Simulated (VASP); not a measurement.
# PIr2 (Fm-3m) in VASP: further runs

The runs below take PIr2 through single point, with r2SCAN.

Program: VASP 6.6.1. These are calculated values, not measurements. Logs are shortened: lines on timing, memory, paths and dates and some standing lists are left out, and cuts for length are marked.

### Step 1. The cell of the first run

Symmetry: Fm-3m, No. 225, cubic system. Conventional cell: a = 5.632 Å, b = 5.632 Å, c = 5.632 Å, α = 90.00°, β = 90.00°, γ = 90.00°. P (site symmetry m-3m) has 8 Ir at 2.44 Å within 3.2 Å. Ir (site symmetry -43m) has 4 P at 2.44 Å and 6 Ir at 2.82 Å within 3.2 Å.

### Step 2. Single point, r2SCAN

Input file POSCAR:

```
PIr2
1.0
    0.0000000000      2.8158503625      2.8158503625
    2.8158503625      0.0000000000      2.8158503625
    2.8158503625      2.8158503625      0.0000000000
P Ir
1 2
Direct
    0.0000000000      0.0000000000      0.0000000000
    0.2500000000      0.2500000000      0.2500000000
    0.7500000000      0.7500000000      0.7500000000
```

Input file INCAR.step1:

```
SYSTEM = PIr2
PREC = Accurate ; ENCUT = 550
ISMEAR = 0 ; SIGMA = 0.1
LREAL = .FALSE. ; LASPH = .TRUE.
NELM = 120 ; NBANDS = 18
GGA = PE ; ALGO = Normal
EDIFF = 1E-5 ; LWAVE = .TRUE.
LCHARG = .FALSE. ; GGA_COMPAT = .FALSE.
```

Input file INCAR.step2:

```
SYSTEM = PIr2
PREC = Accurate ; ENCUT = 550
EDIFF = 1E-6 ; ISMEAR = 0
SIGMA = 0.1 ; LREAL = .FALSE.
LASPH = .TRUE. ; NELM = 120
ALGO = Normal ; ISIF = 2
LWAVE = .FALSE. ; LCHARG = .FALSE.
METAGGA = R2SCAN ; LMIXTAU = .TRUE.
NBANDS = 18 ; ISTART = 1
GGA_COMPAT = .FALSE.
```

Input file KPOINTS:

```
Automatic mesh
0
G
  8 8 8
  0 0 0
```

Potentials or basis: VASP PAW PBE potentials, release 64 (P, Ir).

Started as:

```bash
$ cat potpaw_PBE.64/P/POTCAR potpaw_PBE.64/Ir/POTCAR > POTCAR
$ cp INCAR.step1 INCAR
$ mpirun -np 1 vasp_std > vasp.out
$ cp INCAR.step2 INCAR
$ mpirun -np 1 vasp_std > vasp.out
```

OUTCAR:

```text
SYSTEM = PIr2
   PREC = Accurate
   ENCUT = 550
   EDIFF = 1E-6
   ISMEAR = 0
   LREAL = .FALSE.
   LASPH = .TRUE.
   NELM = 120
   ISIF = 2
   METAGGA = R2SCAN
   ISTART = 1

 ion  position               nearest neighbor table
   1  0.000  0.000  0.000-   3 2.44   3 2.44   3 2.44   2 2.44   3 2.44   2 2.44   2 2.44   2 2.44

   2  0.250  0.250  0.250-   1 2.44   1 2.44   1 2.44   1 2.44   3 2.82   3 2.82   3 2.82   3 2.82
                             3 2.82   3 2.82
   3  0.750  0.750  0.750-   1 2.44   1 2.44   1 2.44   1 2.44   2 2.82   2 2.82   2 2.82   2 2.82
                             2 2.82   2 2.82

  LATTYP: Found a face centered cubic cell.
 ALAT       =     5.6317007250

  Lattice vectors:

 A1 = (   0.0000000000,   2.8158503625,   2.8158503625)
 A2 = (   2.8158503625,   0.0000000000,   2.8158503625)
 A3 = (   2.8158503625,   2.8158503625,   0.0000000000)

Analysis of symmetry for initial positions (statically):
=====================================================================
 Subroutine PRICEL returns:
 Original cell was already a primitive cell.

 Routine SETGRP: Setting up the symmetry group for a
 face centered cubic supercell.

 Subroutine GETGRP returns: Found 48 space group operations
 (whereof 48 operations were pure point group operations)
 out of a pool of 48 trial point group operations.

The static configuration has the point symmetry O_h .

Analysis of symmetry for dynamics (positions and initial velocities):
=====================================================================
 Subroutine PRICEL returns:
 Original cell was already a primitive cell.

 Routine SETGRP: Setting up the symmetry group for a
 face centered cubic supercell.

 Subroutine GETGRP returns: Found 48 space group operations
 (whereof 48 operations were pure point group operations)
 out of a pool of 48 trial point group operations.

The dynamic configuration has the point symmetry O_h .

 Subroutine INISYM returns: Found 48 space group operations
 (whereof 48 operations are pure point group operations),
 and found     1 'primitive' translations

----------------------------------------------------------------------------------------

                                     Primitive cell

  volume of cell :      44.6538

  direct lattice vectors                    reciprocal lattice vectors
     0.000000000  2.815850362  2.815850362    -0.177566254  0.177566254  0.177566254
     2.815850362  0.000000000  2.815850362     0.177566254 -0.177566254  0.177566254
     2.815850362  2.815850362  0.000000000     0.177566254  0.177566254 -0.177566254

  length of vectors
     3.982213772  3.982213772  3.982213772     0.307553773  0.307553773  0.307553773

  position of ions in fractional coordinates (direct lattice)
     0.000000000  0.000000000  0.000000000
     0.250000000  0.250000000  0.250000000
     0.750000000  0.750000000  0.750000000

  ion indices of the primitive-cell ions
   primitive index   ion index
                 1           1
                 2           2
                 3           3

----------------------------------------------------------------------------------------

 KPOINTS: Automatic mesh

Automatic generation of k-mesh.
 Grid dimensions read from file:
 generate k-points for:    8    8    8

 Generating k-lattice:

  Cartesian coordinates                     Fractional coordinates (reciprocal lattice)
    -0.022195782  0.022195782  0.022195782     0.125000000  0.000000000  0.000000000
     0.022195782 -0.022195782  0.022195782     0.000000000  0.125000000  0.000000000
     0.022195782  0.022195782 -0.022195782     0.000000000  0.000000000  0.125000000

  Length of vectors
     0.038444222  0.038444222  0.038444222

  Shift w.r.t. Gamma in fractional coordinates (k-lattice)
     0.000000000  0.000000000  0.000000000

 Subroutine IBZKPT returns following result:
 ===========================================

 Found     29 irreducible k-points:

 Following reciprocal coordinates:
            Coordinates               Weight
  0.000000  0.000000  0.000000      1.000000
  0.125000  0.000000  0.000000      8.000000
  0.250000  0.000000  0.000000      8.000000
  0.375000  0.000000  0.000000      8.000000
  0.500000  0.000000  0.000000      4.000000
  0.125000  0.125000  0.000000      6.000000
[... 16 lines left out ...]
  0.500000  0.250000  0.125000     48.000000
 -0.375000  0.250000  0.125000     24.000000
 [... further k-points ...]
   k-points           NKPTS =     29   k-points in BZ     NKDIM =     29   number of bands    NBANDS=     18
   number of dos      NEDOS =    301   number of ions     NIONS =      3
   total plane-waves  NPLWV =  27000
   dimension x,y,z NGX =    30 NGY =   30 NGZ =   30
   dimension x,y,z NGXF=    60 NGYF=   60 NGZF=   60
   ions per type =               1   2
   NGX,Y,Z   is equivalent  to a cutoff of  12.52, 12.52, 12.52 a.u.
   NGXF,Y,Z  is equivalent  to a cutoff of  25.05, 25.05, 25.05 a.u.
 SYSTEM =  PIr2
   PREC   = accura    normal or accurate (medium, high low for compatibility)
   ISTART =      1    job   : 0-new  1-cont  2-samecut
   ICHARG =      0    charge: 1-file 2-atom 10-const
   ISPIN  =      1    spin polarized calculation?
   LNONCOLLINEAR =      F non collinear calculations
   LSORBIT =      F    spin-orbit coupling
   LASPH  =      T    aspherical Exc in radial PAW
   ENCUT  =  550.0 eV  40.42 Ry    6.36 a.u.   7.61  7.61  7.61*2*pi/ulx,y,z
   NELM   =    120;   NELMIN=  2; NELMDL=  0     # of ELM steps
   EDIFF  = 0.1E-05   stopping-criterion for ELM
   LREAL  =      F    real-space projection
   EDIFFG = 0.1E-04   stopping-criterion for IOM
   NSW    =      0    number of steps for IOM
   IBRION =     -1    ionic relax: 0-MD 1-quasi-New 2-CG
   NFREE  =      0    steps in history (QN), initial steepest desc. (CG)
   ISIF   =      2    stress and relaxation
   ISYM   =      2    0-nonsym 1-usesym 2-fastsym
   POTIM  = 0.5000    time-step for ionic-motion
   TEBEG  =    0.0;   TEEND  =   0.0 temperature during run
   PSTRESS=    0.0 pullay stress
   NELECT =      23.0000    total number of electrons
   NUPDOWN=      -1.0000    fix difference up-down
   EMIN   =  10.00;   EMAX   =-10.00  energy-range for DOS
   EFERMI =   0.00;   METHOD = LEGACY
   ISMEAR =     0;   SIGMA  =   0.10  broadening in eV -4-tet -1-fermi 0-gaus
   EFERMI_NEDOS =   21; number of points for ismear=-14 and -15
   IALGO  =     38    algorithm
   IMIX   =      4    mixing-type and parameters
     AMIX     =   0.40;   BMIX     =  1.00
     AMIX_MAG =   1.60;   BMIX_MAG =  1.00
  volume/ion in A,a.u.               =      14.88       100.45
  Fermi-wavevector in a.u.,A,eV,Ry     =   1.312294  2.479876 23.430811  1.722116
  Thomas-Fermi vector in A             =   2.442696
   LORBIT       =      0    0 simple, 1 ext, 2 COOP (PROOUT), +10 PAW based schemes
   METAGGA = R2SCAN    functional components
   LHFCALC =     F    Hartree Fock is set to
   AEXX    =    0.0000 exact exchange contribution
   IVDW    =     0    specifies the selected vdW correction
   LEPSILON=     F    determine dielectric tensor
   LRPA    =     F    only Hartree local field effects (RPA)
 non-spin polarized calculation
 Gauss-broadening in eV      SIGMA  =   0.10
  energy-cutoff  :      550.00
  volume of cell :       44.65
 maximum number of plane-waves:      1325
   NGX = 15   NGY = 15   NGZ = 15

 number of electron      23.0000000 magnetization

 Free energy of the ion-electron system (eV)
  ---------------------------------------------------
  ext. energy  EPLUGINS =         0.00000000
  ---------------------------------------------------
  free energy    TOTEN  =      -115.06703252 eV

  energy without entropy =     -115.06527725  energy(sigma->0) =     -115.06615488

 E-fermi :   9.0360     XC(G=0): -13.7079

 val. band max:        8.9171678198   @ k =   0.5000   0.3750   0.1250
 cond. band min:       9.0663006095   @ k =   0.1250   0.1250   0.0000
 fundamental gap:      0.1491327897
 Fermi energy:         9.0360056145

 k-point     1 :       0.0000    0.0000    0.0000
  band No.  band energies     occupation
      1      -5.6748      2.00000
      2       1.5051      2.00000
      3       1.5051      2.00000
      4       1.5051      2.00000
      5       3.3215      2.00000
      6       3.3215      2.00000
[... 10 lines left out ...]
     17      14.1224      0.00000
     18      14.1224      0.00000

 k-point     2 :       0.1250    0.0000    0.0000
  band No.  band energies     occupation
      1      -5.4872      2.00000
      2       1.4269      2.00000
      3       1.6315      2.00000
      4       1.6315      2.00000
      5       3.4923      2.00000
      6       3.4923      2.00000
[... 10 lines left out ...]
     17      15.0631      0.00000
     18      15.0631      0.00000

 k-point     3 :       0.2500    0.0000    0.0000
  band No.  band energies     occupation
      1      -4.9935      2.00000
      2       1.2997      2.00000
      3       1.9755      2.00000
      4       1.9755      2.00000
      5       3.9961      2.00000
      6       3.9961      2.00000
[... 10 lines left out ...]
     17      16.4089      0.00000
     18      16.4089      0.00000

 k-point     4 :       0.3750    0.0000    0.0000
  band No.  band energies     occupation
      1      -4.4253      2.00000
      2       1.2671      2.00000
      3       2.4062      2.00000
      4       2.4062      2.00000
      5       4.7833      2.00000
      6       4.7833      2.00000
[... 10 lines left out ...]
     17      17.1746      0.00000
     18      17.1746      0.00000

 k-point     5 :       0.5000    0.0000    0.0000
  band No.  band energies     occupation
      1      -4.1607      2.00000
      2       1.2906      2.00000
      3       2.6294      2.00000
      4       2.6294      2.00000
      5       5.4612      2.00000
      6       5.4612      2.00000
[... 10 lines left out ...]
     17      17.3465      0.00000
     18      17.6529      0.00000

 k-point     6 :       0.1250    0.1250    0.0000
  band No.  band energies     occupation
      1      -5.4265      2.00000
      2       1.2118      2.00000
      3       1.7791      2.00000
      4       1.7791      2.00000
      5       3.4330      2.00000
      6       3.6363      2.00000
[... 10 lines left out ...]
     17      15.1866      0.00000
     18      15.1866      0.00000

 k-point     7 :       0.2500    0.1250    0.0000
  band No.  band energies     occupation
      1      -5.0385      2.00000
      2       1.0318      2.00000
      3       2.0728      2.00000
      4       2.1362      2.00000
      5       3.7136      2.00000
      6       4.0615      2.00000
[... 10 lines left out ...]
     17      16.2202      0.00000
     18      16.2622      0.00000

 k-point     8 :       0.3750    0.1250    0.0000
  band No.  band energies     occupation
      1      -4.4922      2.00000
      2       1.0701      2.00000
      3       2.3446      2.00000
      4       2.5566      2.00000
      5       4.3314      2.00000
      6       4.6758      2.00000
[... 10 lines left out ...]
     17      17.0100      0.00000
     18      17.1649      0.00000
[... 229 lines left out ...]
     17      18.3710      0.00000
     18      18.6068      0.00000

 k-point    20 :      -0.3750    0.3750    0.0000
  band No.  band energies     occupation
      1      -3.7750      2.00000
      2       0.8329      2.00000
      3       2.4105      2.00000
      4       3.4081      2.00000
      5       4.3372      2.00000
      6       4.6691      2.00000
[... 10 lines left out ...]
     17      17.9708      0.00000
     18      18.5460      0.00000

 k-point    21 :       0.5000    0.5000    0.0000
  band No.  band energies     occupation
      1      -3.7612      2.00000
      2       0.0616      2.00000
      3       3.8120      2.00000
      4       3.8849      2.00000
      5       3.8849      2.00000
      6       4.1672      2.00000
[... 10 lines left out ...]
     17      18.2129      0.00000
     18      18.8522      0.00000

 k-point    22 :       0.3750    0.2500    0.1250
  band No.  band energies     occupation
      1      -4.6249      2.00000
      2       0.8909      2.00000
      3       2.4021      2.00000
      4       2.5208      2.00000
      5       3.9971      2.00000
      6       4.5166      2.00000
[... 10 lines left out ...]
     17      16.1718      0.00000
     18      18.1682      0.00000

 k-point    23 :       0.5000    0.2500    0.1250
  band No.  band energies     occupation
      1      -4.1642      2.00000
      2       1.0815      2.00000
      3       2.4212      2.00000
      4       2.8090      2.00000
      5       4.5165      2.00000
      6       4.9362      2.00000
[... 10 lines left out ...]
     17      16.8351      0.00000
     18      18.8141      0.00000

 k-point    24 :      -0.3750    0.2500    0.1250
  band No.  band energies     occupation
      1      -3.9565      2.00000
      2       1.4254      2.00000
      3       2.0202      2.00000
      4       3.0131      2.00000
      5       4.7438      2.00000
      6       5.1565      2.00000
[... 10 lines left out ...]
     17      17.9598      0.00000
     18      18.5734      0.00000

 [... further k-points ...]

------------------------ aborting loop because EDIFF is reached ----------------------------------------

  FORCE on cell =-STRESS in cart. coord.  units (eV):
  Direction    XX          YY          ZZ          XY          YZ          ZX
  --------------------------------------------------------------------------------------
  -------------------------------------------------------------------------------------
  Total       -3.0071307     -3.0071307     -3.0071307      0.0000000      0.0000000     -0.0000000
  in kB     -107.8957109   -107.8957109   -107.8957109      0.0000000      0.0000000     -0.0000000
  external PRESSURE =    -107.8957109 kB  Pullay stress =       0.0000000 kB

 VOLUME and BASIS-vectors are now :
 -----------------------------------------------------------------------------
  energy-cutoff  :      550.00
  volume of cell :       44.65
      direct lattice vectors                 reciprocal lattice vectors
     0.000000000  2.815850362  2.815850362    -0.177566254  0.177566254  0.177566254
     2.815850362  0.000000000  2.815850362     0.177566254 -0.177566254  0.177566254
     2.815850362  2.815850362  0.000000000     0.177566254  0.177566254 -0.177566254

 POSITION                                       TOTAL-FORCE (eV/Angst)
 -----------------------------------------------------------------------------------
      0.00000      0.00000      0.00000         0.000000      0.000000      0.000000
      1.40793      1.40793      1.40793        -0.000000     -0.000000     -0.000000
      4.22378      4.22378      4.22378         0.000000      0.000000      0.000000
 -----------------------------------------------------------------------------------
    total drift:                               -0.000000      0.000000      0.000000

  FREE ENERGIE OF THE ION-ELECTRON SYSTEM (eV)
  ---------------------------------------------------
  free  energy   TOTEN  =      -115.0670325228 eV

  energy  without entropy=     -115.0652772462  energy(sigma->0) =     -115.06615488
```

Run time: 92 s. Hardware: 1 thread of Intel Xeon (Emerald Rapids), shared host; peak memory 0.18 GiB.

Results:

* Free energy: -115.0670 eV
* Pressure: -10.8 GPa
* Band gap on the k mesh: zero (an odd number of electrons rules out a gap without spin polarisation)

Caveat: the cell stands under tension; the PAW data sets were made with another functional, which shifts forces and pressure a little; spin-orbit coupling is left out, which moves the levels of the heavy elements.

### Step 3. Single point, r2SCAN

This run uses another cell than the first one, of 13.75 Å³/atom.

Input file POSCAR:

```
PIr2
1.0
    0.0000000000      2.7426780351      2.7426780351
    2.7426780351      0.0000000000      2.7426780351
    2.7426780351      2.7426780351      0.0000000000
P Ir
1 2
Direct
    0.0000000000      0.0000000000      0.0000000000
    0.2500000000      0.2500000000      0.2500000000
    0.7500000000      0.7500000000      0.7500000000
```

Input file INCAR.step1:

```
PREC = Accurate
ENCUT = 550
ISMEAR = 0
SIGMA = 0.1
LREAL = F
LASPH = T
NELM = 120
NBANDS = 18
GGA = PE
ALGO = Normal
EDIFF = 1E-5
LWAVE = T
LCHARG = F
GGA_COMPAT = F
```

Input file INCAR.step2:

```
PREC = Accurate
ENCUT = 550
EDIFF = 1E-6
ISMEAR = 0
SIGMA = 0.1
LREAL = F
LASPH = T
NELM = 120
ALGO = Normal
ISIF = 2
LWAVE = F
LCHARG = F
METAGGA = R2SCAN
LMIXTAU = T
NBANDS = 18
ISTART = 1
GGA_COMPAT = F
```

Input file KPOINTS:

```
Automatic mesh
0
Gamma
  8 8 8
```

Potentials or basis: VASP PAW PBE potentials, release 64 (P, Ir).

Started as:

```bash
$ cat potpaw_PBE.64/P/POTCAR potpaw_PBE.64/Ir/POTCAR > POTCAR
$ cp INCAR.step1 INCAR
$ mpirun -np 1 vasp_std > vasp.out
$ cp INCAR.step2 INCAR
$ mpirun -np 1 vasp_std > vasp.out
```

Wall time 2.1 min (1 thread of Intel Xeon 8481C, shared host); peak memory 0.18 GiB.

The run converged. Its results:

| Item | Value |
| --- | --- |
| Free energy | -115.0622 eV |
| Pressure | 13.1 GPa |
| Band gap on the k mesh | zero (an odd number of electrons rules out a gap without spin polarisation) |

Levels at points of the mesh, in eV from the Fermi level:
```tsv
k point	band 9	band 10	band 11	band 12	band 13	band 14	band 15	band 16
(0.00, 0.00, 0.00)	-0.68	0.91	1.83	1.83	4.81	4.81	4.81	5.29
(0.50, 0.00, 0.00)	-3.11	-2.81	-2.81	-2.72	4.35	4.78	4.78	8.70
(0.50, 0.50, 0.00)	-2.74	-0.97	-0.97	-0.15	1.67	1.95	5.96	7.22
```

Caveat: the cell stands under pressure; the PAW data sets were made with another functional, which shifts forces and pressure a little; spin-orbit coupling is left out, which moves the levels of the heavy elements.

(Continued in part 2 of 2.)

The gap in the log of VASP goes by the Fermi energy; the results here count the filled bands.